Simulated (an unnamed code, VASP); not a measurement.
# Cross-check of SnS2 between VASP and the unnamed code, part 2 of 2

Wanted: the spread between two codes on one cell, functional and k mesh. The cell is taken from a series of runs on this material, whose earlier steps may have relaxed, scaled, displaced or heated it; both programs get it as it stands.

VASP 6.6.1 and the unnamed code.

So far: Set-up; the unnamed code: single point, PBEsol; VASP: single point, PBEsol.

### 3. VASP: single point, PBEsol (continued)

Level of this step: PBEsol; plane waves and PAW (S, Sn_d) (VASP).

Numbers of over 12 decimals in the logs are rounded to 6 here.

OUTCAR, selected parts (step 3):

```text
ion  position               nearest neighbor table
   1  0.333  0.667  0.737-   7 2.56   7 2.56   7 2.56
   2  0.667  0.333  0.638-   7 2.56   7 2.56   7 2.56
   3  0.333  0.667  0.549-   8 2.56   8 2.56   8 2.56
   4  0.667  0.333  0.451-   8 2.56   8 2.56   8 2.56
   5  0.333  0.667  0.362-   9 2.56   9 2.56   9 2.56
   6  0.667  0.333  0.263-   9 2.56   9 2.56   9 2.56
   7  0.000  0.000  0.687-   2 2.56   2 2.56   2 2.56   1 2.56   1 2.56   1 2.56
   8  0.000  0.000  0.500-   3 2.56   4 2.56   4 2.56   3 2.56   4 2.56   3 2.56
   9  0.000  0.000  0.313-   5 2.56   5 2.56   5 2.56   6 2.56   6 2.56   6 2.56

  LATTYP: Found a hexagonal cell.
 ALAT       =     3.6389999998
 C/A-ratio  =     8.1533388298

 Subroutine GETGRP returns: Found 12 space group operations
 (whereof 12 operations were pure point group operations)

The static configuration has the point symmetry D_3d.

 Found     19 irreducible k-points:

   k-points           NKPTS =     19   k-points in BZ     NKDIM =     19   number of bands    NBANDS=     48

   dimension x,y,z NGX =    24 NGY =   24 NGZ =  196
   dimension x,y,z NGXF=    48 NGYF=   48 NGZF=  392

   ENCUT  =  400.0 eV  29.40 Ry    5.42 a.u.   5.93  5.93 48.38*2*pi/ulx,y,z

   NELECT =      78.0000    total number of electrons

 k-points in reciprocal lattice and weights: Automatic mesh
   0.00000000  0.00000000  0.00000000       0.007
   0.08333333  0.00000000  0.00000000       0.042
   0.16666667  0.00000000  0.00000000       0.042
   0.25000000  0.00000000  0.00000000       0.042
   0.33333333 -0.00000000  0.00000000       0.042
   0.41666667  0.00000000  0.00000000       0.042
   0.50000000  0.00000000  0.00000000       0.021
   0.08333333  0.08333333  0.00000000       0.042
   0.16666667  0.08333333  0.00000000       0.083
[...]
0.33333333  0.25000000  0.00000000       0.083
   0.33333333  0.33333333  0.00000000       0.014

 average (electrostatic) potential at core
       1 -90.3164       2 -90.3696       3 -90.3820       4 -90.3820       5 -90.3696
       6 -90.3164       7-106.0564       8-106.0596       9-106.0564

 E-fermi :   0.8912

 k-point     1 :       0.0000    0.0000    0.0000
  band No.  band energies     occupation
    ...
     35      -0.1372      2.00000
     36      -0.1372      2.00000
     37      -0.0735      2.00000
     38      -0.0735      2.00000
     39       0.0198      2.00000
     40       2.1778      0.00000
     41       2.7102      0.00000
     42       3.2295      0.00000
     43       3.6572      0.00000
     44       3.7308      0.00000
    ...

 k-point     2 :       0.0833    0.0000    0.0000
  band No.  band energies     occupation
    ...
     35      -0.3440      2.00000
     36      -0.2031      2.00000
     37      -0.0693      2.00000
     38       0.0086      2.00000
     39       0.1414      2.00000
     40       2.6169      0.00000
     41       2.9237      0.00000
     42       3.1997      0.00000
     43       4.0600      0.00000
     44       4.1349      0.00000
    ...

 k-point     3 :       0.1667    0.0000    0.0000
  band No.  band energies     occupation
    ...
     35      -0.4177      2.00000
     36      -0.2267      2.00000
     37      -0.0539      2.00000
     38       0.0615      2.00000
     39       0.1710      2.00000
     40       2.7435      0.00000
     41       2.9764      0.00000
     42       3.1809      0.00000
     43       4.5369      0.00000
     44       4.7052      0.00000
    ...

  Total        1.5612433      1.5612433      1.9697575      0.0000000      0.0000000      0.0000000
  in kB        7.3513799      7.3513799      9.2749387      0.0000000      0.0000000      0.0000000
  external PRESSURE =       7.9925662 kB  Pullay stress =       0.0000000 kB

  energy-cutoff  :      400.00
  volume of cell :      340.26
      direct lattice vectors                 reciprocal lattice vectors
     3.639000000  0.000000000  0.000000000     0.274800769  0.158656298  0.000000000
    -1.819500000  3.151466444  0.000000000     0.000000000  0.317312596  0.000000000
     0.000000000  0.000000000 29.670000000     0.000000000  0.000000000  0.033704078

 POSITION                                       TOTAL-FORCE (eV/Angst)
 -----------------------------------------------------------------------------------
     -0.00000      2.10098     21.86060        -0.000000      0.000000      0.071907
      1.81950      1.05049     18.91915        -0.000000      0.000000      0.021973
     -0.00000      2.10098     16.30339        -0.000000      0.000000      0.003044
      1.81950      1.05049     13.36661         0.000000     -0.000000     -0.003044
     -0.00000      2.10098     10.75085         0.000000     -0.000000     -0.021973
      1.81950      1.05049      7.80940         0.000000     -0.000000     -0.071907
      0.00000      0.00000     20.38936         0.000000     -0.000000      0.076926
      0.00000      0.00000     14.83500         0.000000     -0.000000     -0.000000
      0.00000      0.00000      9.28064        -0.000000     -0.000000     -0.076926
 -----------------------------------------------------------------------------------
    total drift:                               -0.000000     -0.000000      0.000000

  FREE ENERGIE OF THE ION-ELECTRON SYSTEM (eV)
  ---------------------------------------------------
  free  energy   TOTEN  =       -42.7129664035 eV

  energy  without entropy=      -42.7129664035  energy(sigma->0) =      -42.71296640

 total charge
# of ion       s       p       d       tot
------------------------------------------
    1        1.359   2.320   0.000   3.679
    2        1.363   2.314   0.000   3.677
    3        1.363   2.314   0.000   3.677
    4        1.363   2.314   0.000   3.677
    5        1.363   2.314   0.000   3.677
    6        1.359   2.320   0.000   3.679
    7        1.022   1.068  10.153  12.243
    8        1.025   1.071  10.153  12.249
    9        1.022   1.068  10.153  12.243
--------------------------------------------------
tot         11.238  17.104  30.459  58.801

[... 3 further parts left out ...]
```

### 4. Side by side

Known differences besides the potentials themselves: the cutoff is 420 eV in the unnamed code and 400 eV in VASP; the unnamed code makes its cores anew for this functional, VASP keeps those of its PBE data sets. Total energies have different zeros and are not compared.

Compared:

| quantity | unnamed code | VASP | difference |
| --- | --- | --- | --- |
| gap on the k mesh (eV) | 1.301 | 1.312 | -0.011 |

Forces (eV/Å; atoms numbered as in POSCAR):

| atom | unnamed code x, y, z | VASP x, y, z |
| --- | --- | --- |
| S1 | 0.000, 0.000, 0.069 | 0.000, 0.000, 0.072 |
| S2 | 0.000, 0.000, 0.020 | 0.000, 0.000, 0.022 |
| S3 | 0.000, 0.000, 0.005 | 0.000, 0.000, 0.003 |
| S4 | 0.000, 0.000, -0.005 | 0.000, 0.000, -0.003 |
| S5 | 0.000, 0.000, -0.020 | 0.000, 0.000, -0.022 |
| S6 | 0.000, 0.000, -0.069 | 0.000, 0.000, -0.072 |
| Sn7 | 0.000, 0.000, 0.077 | 0.000, 0.000, 0.077 |
| Sn8 | 0.000, 0.000, 0.000 | 0.000, 0.000, 0.000 |
| Sn9 | 0.000, 0.000, -0.077 | 0.000, 0.000, -0.077 |

The forces differ by 1.0 meV/Å r.m.s., which is 3.3 % of the r.m.s. force of 0.029 eV/Å (both taken over all components). A gap on the mesh is an upper bound, since the band edges may lie between its points. Where the cell holds vacuum, a pressure given here is an average over it and none of the material.

### 5. What came out

| Property | Result |
| --- | --- |
| difference in gap on the k mesh (single point, PBEsol) | -0.011 eV |

What this shows: The difference in gap on the k mesh is -0.011 eV (single point, PBEsol), within the 0.08 eV picked in this series as the mark of a large difference. 1 further pair of this series is not shown here. How closely two codes agree says nothing of how well the functional describes the real material.

Measured cost of the runs behind these results (PBEsol, SnS2, 9 atoms, k-mesh 12×12×1), on shared hosts:

| program | run | cutoff | hardware | wall time |
| --- | --- | --- | --- | --- |
| VASP | SCF | 400 eV | 2 MPI ranks of AMD EPYC 9R45 (Zen 5) | not given |
| unnamed code | SCF, states at listed k-points and DOS | 420 eV | 4 threads of Intel Xeon at 2.50GHz (Skylake/Cascade Lake) | 39 s |

[Lines on the potential files, build, host, timing and source positions are cut from VASP's logs without a mark.]

[Logs are printed without paths, hosts, clocks, repeated set-up lines and the standing remarks that a program may print on its own settings, such as how far it seeks lower states.]

[Hosts, paths, dates, database ids (printed as entryN), source tags and the programs' standing remarks are cut or masked in the printed files.]

[VASP runs that did not converge can be left out without a line of their own.]
